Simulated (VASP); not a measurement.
# CuTe in VASP: a series of runs

Runs on CuTe. Level: PBE. Tasks: single point.

All numbers are computed with VASP 6.6.1; they aren't measurements. Logs are shortened: lines on timing, memory, paths and dates and some standing lists are left out, and cuts for length are marked.

### Step 1. The cell of the first run

The cell holds a sheet with vacuum, 4 atoms: a = 3.239 Å, b = 3.997 Å, c = 18.000 Å, α = 90.00°, β = 90.00°, γ = 90.00°.

The cell was built by a generator and needn't be a form met in nature.

### Step 2. Single point, PBE (species swapped into a sheet of the CuTe type)

INCAR reads:

```
PREC     = Accurate       # precision mode
ENCUT    = 520            # plane-wave cutoff, eV
EDIFF    = 1E-6           # SCF threshold, eV
ISMEAR   = 0              # smearing method
SIGMA    = 0.1            # smearing width, eV
LREAL    = F              # projectors in reciprocal space
LASPH    = T              # aspherical terms in the spheres
NELM     = 100            # most SCF steps
ALGO     = Normal         # electronic algorithm
ISIF     = 2              # what is computed and relaxed
LWAVE    = F              # write WAVECAR
LCHARG   = F              # write CHGCAR
LDIPOL   = T            
IDIPOL   = 3            
DIPOL    = 0.5 0.5 0.500
GGA      = PE             # functional
NBANDS   = 25             # bands
```

KPOINTS reads:

```
Automatic mesh
0
Gamma
  6 4 1
```

POSCAR reads:

```
CuTe
1.0
    3.2388860000      0.0000000000      0.0000000000
    0.0000000000      3.9969210000      0.0000000000
    0.0000000000      0.0000000000     18.0000000000
Cu Te
2 2
Direct
    0.0000000000      0.5000000000      0.4856118600
    0.5000000000      0.0000000000      0.5143881400
    0.0000000000      0.0000000000      0.3936485400
    0.5000000000      0.5000000000      0.6063514600
```

Potentials or basis: VASP PAW PBE potentials, release 64 (Cu, Te).

Command:

```bash
> cat potpaw_PBE.64/Cu/POTCAR potpaw_PBE.64/Te/POTCAR > POTCAR
> mpirun -np 1 vasp_std > vasp.out
```

OUTCAR:

```text
PREC = Accurate
   ENCUT = 520
   EDIFF = 1E-6
   ISMEAR = 0
   LREAL = F
   LASPH = T
   NELM = 100
   ISIF = 2
   GGA = PE

 ion  position               nearest neighbor table
   1  0.000  0.500  0.486-   3 2.59   3 2.59   2 2.62   2 2.62   2 2.62   2 2.62   4 2.71   4 2.71

   2  0.500  0.000  0.514-   4 2.59   4 2.59   1 2.62   1 2.62   1 2.62   1 2.62   3 2.71   3 2.71

   3  0.000  0.000  0.394-   1 2.59   1 2.59   2 2.71   2 2.71
   4  0.500  0.500  0.606-   2 2.59   2 2.59   1 2.71   1 2.71

  LATTYP: Found a simple orthorhombic cell.
 ALAT       =     3.2388860000
 B/A-ratio  =     1.2340418897
 C/A-ratio  =     5.5574663634

  Lattice vectors:

 A1 = (   3.2388860000,   0.0000000000,   0.0000000000)
 A2 = (   0.0000000000,   3.9969210000,   0.0000000000)
 A3 = (   0.0000000000,   0.0000000000,  18.0000000000)

Analysis of symmetry for initial positions (statically):
=====================================================================
 Subroutine PRICEL returns:
 Original cell was already a primitive cell.

 Routine SETGRP: Setting up the symmetry group for a
 simple orthorhombic supercell.

 Subroutine GETGRP returns: Found  8 space group operations
 (whereof  4 operations were pure point group operations)
 out of a pool of  8 trial point group operations.

The static configuration has the point symmetry C_2v.
 The point group associated with its full space group is D_2h.

Analysis of symmetry for dynamics (positions and initial velocities):
=====================================================================
 Subroutine PRICEL returns:
 Original cell was already a primitive cell.

 Routine SETGRP: Setting up the symmetry group for a
 simple orthorhombic supercell.

 Subroutine GETGRP returns: Found  8 space group operations
 (whereof  4 operations were pure point group operations)
 out of a pool of  8 trial point group operations.

The dynamic configuration has the point symmetry C_2v.
 The point group associated with its full space group is D_2h.

 Subroutine INISYM returns: Found  8 space group operations
 (whereof  4 operations are pure point group operations),
 and found     1 'primitive' translations

----------------------------------------------------------------------------------------

                                     Primitive cell

  volume of cell :     233.0203

  direct lattice vectors                    reciprocal lattice vectors
     3.238886000  0.000000000  0.000000000     0.308748131  0.000000000  0.000000000
     0.000000000  3.996921000  0.000000000     0.000000000  0.250192586  0.000000000
     0.000000000  0.000000000 18.000000000     0.000000000  0.000000000  0.055555556

  length of vectors
     3.238886000  3.996921000 18.000000000     0.308748131  0.250192586  0.055555556

  position of ions in fractional coordinates (direct lattice)
     0.000000000  0.500000000  0.485611860
     0.500000000  0.000000000  0.514388140
     0.000000000  0.000000000  0.393648540
     0.500000000  0.500000000  0.606351460

  ion indices of the primitive-cell ions
   primitive index   ion index
                 1           1
                 2           2
                 3           3
                 4           4

----------------------------------------------------------------------------------------

 KPOINTS: Automatic mesh

Automatic generation of k-mesh.
 Grid dimensions read from file:
 generate k-points for:    6    4    1

 Generating k-lattice:

  Cartesian coordinates                     Fractional coordinates (reciprocal lattice)
     0.051458022  0.000000000  0.000000000     0.166666667  0.000000000  0.000000000
     0.000000000  0.062548146  0.000000000     0.000000000  0.250000000  0.000000000
     0.000000000  0.000000000  0.055555556     0.000000000  0.000000000  1.000000000

  Length of vectors
     0.051458022  0.062548146  0.055555556

  Shift w.r.t. Gamma in fractional coordinates (k-lattice)
     0.000000000  0.000000000  0.000000000

 Subroutine IBZKPT returns following result:
 ===========================================

 Found     12 irreducible k-points:

 Following reciprocal coordinates:
            Coordinates               Weight
  0.000000  0.000000  0.000000      1.000000
  0.166667  0.000000  0.000000      2.000000
  0.333333  0.000000  0.000000      2.000000
  0.500000  0.000000  0.000000      1.000000
  0.000000  0.250000  0.000000      2.000000
  0.166667  0.250000  0.000000      4.000000
  0.333333  0.250000  0.000000      4.000000
  0.500000  0.250000  0.000000      2.000000
  0.000000  0.500000  0.000000      1.000000
  0.166667  0.500000  0.000000      2.000000
  0.333333  0.500000  0.000000      2.000000
  0.500000  0.500000  0.000000      1.000000
   k-points           NKPTS =     12   k-points in BZ     NKDIM =     12   number of bands    NBANDS=     25
   number of dos      NEDOS =    301   number of ions     NIONS =      4
   total plane-waves  NPLWV = 100800
   dimension x,y,z NGX =    24 NGY =   30 NGZ =  140
   dimension x,y,z NGXF=    48 NGYF=   60 NGZF=  280
   ions per type =               2   2
   NGX,Y,Z   is equivalent  to a cutoff of  12.32, 12.48, 12.93 a.u.
   NGXF,Y,Z  is equivalent  to a cutoff of  24.64, 24.96, 25.86 a.u.
 SYSTEM =  unknown system
   PREC   = accura    normal or accurate (medium, high low for compatibility)
   ISTART =      0    job   : 0-new  1-cont  2-samecut
   ICHARG =      2    charge: 1-file 2-atom 10-const
   ISPIN  =      1    spin polarized calculation?
   LNONCOLLINEAR =      F non collinear calculations
   LSORBIT =      F    spin-orbit coupling
   LASPH  =      T    aspherical Exc in radial PAW
   ENCUT  =  520.0 eV  38.22 Ry    6.18 a.u.   6.02  7.43 33.47*2*pi/ulx,y,z
   NELM   =    100;   NELMIN=  2; NELMDL= -5     # of ELM steps
   EDIFF  = 0.1E-05   stopping-criterion for ELM
   LREAL  =      F    real-space projection
   EDIFFG = 0.1E-04   stopping-criterion for IOM
   NSW    =      0    number of steps for IOM
   IBRION =     -1    ionic relax: 0-MD 1-quasi-New 2-CG
   NFREE  =      0    steps in history (QN), initial steepest desc. (CG)
   ISIF   =      2    stress and relaxation
   ISYM   =      2    0-nonsym 1-usesym 2-fastsym
   POTIM  = 0.5000    time-step for ionic-motion
   TEBEG  =    0.0;   TEEND  =   0.0 temperature during run
   PSTRESS=    0.0 pullay stress
   NELECT =      34.0000    total number of electrons
   NUPDOWN=      -1.0000    fix difference up-down
   EMIN   =  10.00;   EMAX   =-10.00  energy-range for DOS
   EFERMI =   0.00;   METHOD = LEGACY
   ISMEAR =     0;   SIGMA  =   0.10  broadening in eV -4-tet -1-fermi 0-gaus
   EFERMI_NEDOS =   21; number of points for ismear=-14 and -15
   IALGO  =     38    algorithm
   IMIX   =      4    mixing-type and parameters
     AMIX     =   0.40;   BMIX     =  1.00
     AMIX_MAG =   1.60;   BMIX_MAG =  1.00
  volume/ion in A,a.u.               =      58.26       393.12
  Fermi-wavevector in a.u.,A,eV,Ry     =   0.861860  1.628679 10.106436  0.742802
  Thomas-Fermi vector in A             =   1.979576
   LORBIT       =      0    0 simple, 1 ext, 2 COOP (PROOUT), +10 PAW based schemes
   GGA     = PE    functional components
   LHFCALC =     F    Hartree Fock is set to
   AEXX    =    0.0000 exact exchange contribution
   IVDW    =     0    specifies the selected vdW correction
   LEPSILON=     F    determine dielectric tensor
   LRPA    =     F    only Hartree local field effects (RPA)
 non-spin polarized calculation
 Gauss-broadening in eV      SIGMA  =   0.10
  energy-cutoff  :      520.00
  volume of cell :      233.02
 maximum number of plane-waves:      6316
   NGX = 13   NGY = 15   NGZ = 67

 dipolmoment           0.000000      0.000000      0.000000 electrons x Angstroem

 number of electron      34.0000002 magnetization

 dipolmoment           0.000000      0.000000     -0.000000 electrons x Angstroem

 Free energy of the ion-electron system (eV)
  ---------------------------------------------------
  ext. energy  EPLUGINS =         0.00000000
  ---------------------------------------------------
  free energy    TOTEN  =       -13.95607300 eV

  energy without entropy =      -13.95007365  energy(sigma->0) =      -13.95307332

 E-fermi :  -0.0342     XC(G=0):  -4.5063

 val. band max:       -0.0587691708   @ k =   0.0000   0.0000   0.0000
 cond. band min:       0.0402854311   @ k =   0.1667   0.0000   0.0000
 fundamental gap:      0.0990546019
 Fermi energy:        -0.0341825418

 k-point     1 :       0.0000    0.0000    0.0000
  band No.  band energies     occupation
      1     -13.0705      2.00000
      2     -12.4165      2.00000
      3      -6.2182      2.00000
      4      -4.7294      2.00000
      5      -4.3850      2.00000
      6      -3.7194      2.00000
[... 17 lines left out ...]
     24       4.5840      0.00000
     25       5.8672      0.00000

 k-point     2 :       0.1667    0.0000    0.0000
  band No.  band energies     occupation
      1     -12.7388      2.00000
      2     -12.1206      2.00000
      3      -5.8839      2.00000
      4      -4.6401      2.00000
      5      -4.2669      2.00000
      6      -3.6914      2.00000
[... 17 lines left out ...]
     24       4.9540      0.00000
     25       5.5971      0.00000

 k-point     3 :       0.3333    0.0000    0.0000
  band No.  band energies     occupation
      1     -11.8550      2.00000
      2     -11.3901      2.00000
      3      -5.0636      2.00000
      4      -4.9671      2.00000
      5      -4.7398      2.00000
      6      -4.2231      2.00000
[... 17 lines left out ...]
     24       5.5263      0.00000
     25       6.0603      0.00000

 k-point     4 :       0.5000    0.0000    0.0000
  band No.  band energies     occupation
      1     -11.0461      2.00000
      2     -11.0461      2.00000
      3      -5.8872      2.00000
      4      -5.8872      2.00000
      5      -4.4079      2.00000
      6      -4.4079      2.00000
[... 17 lines left out ...]
     24       6.0163      0.00000
     25       6.6882      0.00000

 k-point     5 :       0.0000    0.2500    0.0000
  band No.  band energies     occupation
      1     -12.7663      2.00000
      2     -12.2688      2.00000
      3      -6.0070      2.00000
      4      -4.9369      2.00000
      5      -4.5783      2.00000
      6      -3.9907      2.00000
[... 17 lines left out ...]
     24       6.0458      0.00000
     25       6.8626      0.00000

 k-point     6 :       0.1667    0.2500    0.0000
  band No.  band energies     occupation
      1     -12.4399      2.00000
      2     -11.9697      2.00000
      3      -5.6775      2.00000
      4      -4.6724      2.00000
      5      -4.4694      2.00000
      6      -4.0913      2.00000
[... 17 lines left out ...]
     24       5.8630      0.00000
     25       6.3979      0.00000

 k-point     7 :       0.3333    0.2500    0.0000
  band No.  band energies     occupation
      1     -11.5758      2.00000
      2     -11.2223      2.00000
      3      -5.0441      2.00000
      4      -4.8848      2.00000
      5      -4.6020      2.00000
      6      -4.1550      2.00000
[... 17 lines left out ...]
     24       5.8467      0.00000
     25       6.7251      0.00000

 k-point     8 :       0.5000    0.2500    0.0000
  band No.  band energies     occupation
      1     -10.8207      2.00000
      2     -10.8207      2.00000
      3      -5.7915      2.00000
      4      -5.7915      2.00000
      5      -4.1901      2.00000
      6      -4.1901      2.00000
[... 17 lines left out ...]
     24       6.2382      0.00000
     25       7.2075      0.00000

 k-point     9 :       0.0000    0.5000    0.0000
  band No.  band energies     occupation
      1     -12.2576      2.00000
      2     -12.2576      2.00000
      3      -5.9638      2.00000
      4      -5.9638      2.00000
      5      -4.1426      2.00000
      6      -4.1426      2.00000
[... 17 lines left out ...]
     24       6.4496      0.00000
     25       6.8826      0.00000

 k-point    10 :       0.1667    0.5000    0.0000
  band No.  band energies     occupation
      1     -11.9460      2.00000
      2     -11.9460      2.00000
      3      -5.6674      2.00000
      4      -5.6674      2.00000
      5      -4.0813      2.00000
      6      -4.0813      2.00000
[... 17 lines left out ...]
     24       6.3528      0.00000
     25       6.7338      0.00000

 k-point    11 :       0.3333    0.5000    0.0000
  band No.  band energies     occupation
      1     -11.1414      2.00000
      2     -11.1414      2.00000
      3      -5.2630      2.00000
      4      -5.2630      2.00000
      5      -4.0987      2.00000
      6      -4.0987      2.00000
[... 17 lines left out ...]
     24       5.7540      0.00000
     25       7.0119      0.00000

 k-point    12 :       0.5000    0.5000    0.0000
  band No.  band energies     occupation
      1     -10.5597      2.00000
      2     -10.5597      2.00000
      3      -5.7747      2.00000
      4      -5.7747      2.00000
      5      -3.9820      2.00000
      6      -3.9820      2.00000
[... 17 lines left out ...]
     24       6.0476      0.00000
     25       6.3504      0.00000

------------------------ aborting loop because EDIFF is reached ----------------------------------------

 vacuum level on the upper side and lower side of the slab       (xc-potential included)        -0.164        -0.164

  FORCE on cell =-STRESS in cart. coord.  units (eV):
  Direction    XX          YY          ZZ          XY          YZ          ZX
  --------------------------------------------------------------------------------------
  -------------------------------------------------------------------------------------
  Total        1.7658364      0.4589671      0.1817088      0.0000000      0.0000000      0.0000000
  in kB       12.1413593      3.1557197      1.2493752      0.0000000      0.0000000      0.0000000
  external PRESSURE =       5.5154847 kB  Pullay stress =       0.0000000 kB

 VOLUME and BASIS-vectors are now :
 -----------------------------------------------------------------------------
  energy-cutoff  :      520.00
  volume of cell :      233.02
      direct lattice vectors                 reciprocal lattice vectors
     3.238886000  0.000000000  0.000000000     0.308748131  0.000000000  0.000000000
     0.000000000  3.996921000  0.000000000     0.000000000  0.250192586  0.000000000
     0.000000000  0.000000000 18.000000000     0.000000000  0.000000000  0.055555556

 POSITION                                       TOTAL-FORCE (eV/Angst)
 -----------------------------------------------------------------------------------
      0.00000      1.99846      8.74101         0.000000      0.000000     -0.007842
      1.61944      0.00000      9.25899         0.000000      0.000000      0.007842
      0.00000      0.00000      7.08567         0.000000      0.000000     -0.051274
      1.61944      1.99846     10.91433         0.000000      0.000000      0.051274
 -----------------------------------------------------------------------------------
    total drift:                                0.000000      0.000000      0.000000

  FREE ENERGIE OF THE ION-ELECTRON SYSTEM (eV)
  ---------------------------------------------------
  free  energy   TOTEN  =       -13.9560730016 eV

  energy  without entropy=      -13.9500736468  energy(sigma->0) =      -13.95307332

 vacuum level on the upper side and lower side of the slab         4.104         4.104
```

It took 68 s on 1 thread of Intel Xeon Platinum 8488C (Sapphire Rapids), shared host; peak memory 0.33 GiB.

Results:

```yaml
Free_energy: -13.9561 eV
Largest_force: 0.051 eV/Å
Band_gap_on_the_k_mesh: none (metal or under the smearing width)
```

Forces on the atoms (eV/Å):
```
Cu   0.000  0.000 -0.008
Cu   0.000  0.000  0.008
Te   0.000  0.000 -0.051
Te   0.000  0.000  0.051
```

Caveat: the k mesh is coarse (spacing up to 0.39 Å⁻¹), so the values aren't converged. Spin-orbit coupling is left out, which matters for the levels of Te.

### Step 3. Single point, PBE (species swapped into a sheet of the CuTe type)

INCAR reads:

```
ALGO = Normal ; DIPOL = 0.5 0.5 0.500
EDIFF = 1E-7 ; ENCUT = 520
GGA = PE ; IDIPOL = 3
ISIF = 2 ; ISMEAR = 0
LASPH = T ; LCHARG = F
LDIPOL = T ; LREAL = F
LWAVE = F ; NBANDS = 25
NELM = 100 ; PREC = Accurate
SIGMA = 0.1
```

KPOINTS reads:

```
k-points
0
Gamma
  6 4 1
```

POSCAR is that of step 2.

Potentials or basis: VASP PAW PBE potentials, release 64 (Cu, Te).

Command:

```bash
> cat potpaw_PBE.64/Cu/POTCAR potpaw_PBE.64/Te/POTCAR > POTCAR
> mpirun -np 1 vasp_std > vasp.out
```

It took 92 s on 1 thread of Intel Xeon Platinum 8488C (Sapphire Rapids), shared host; peak memory 0.33 GiB.

It converged, with:

- Free energy: -13.9561 eV
- Largest force: 0.051 eV/Å
- Band gap on the k mesh: none (metal or under the smearing width)

Forces on the atoms (eV/Å):
```
Cu   0.000  0.000 -0.008
Cu   0.000  0.000  0.008
Te   0.000  0.000 -0.051
Te   0.000  0.000  0.051
```

Levels at points of the mesh, in eV from the Fermi level:
```csv
k point,band 14,band 15,band 16,band 17,band 18,band 19
"(0.00, 0.00, 0.00)",-1.97,-1.91,-0.02,1.23,2.02,2.39
"(0.50, 0.00, 0.00)",-2.54,-1.26,-1.26,0.43,0.43,2.20
"(0.00, 0.50, 0.00)",-2.63,-2.09,-2.09,2.32,2.32,2.43
"(0.50, 0.50, 0.00)",-2.41,-2.01,-2.01,-1.72,-1.72,2.83
```

Caveat: the k mesh is coarse (spacing up to 0.39 Å⁻¹), so the values aren't converged.
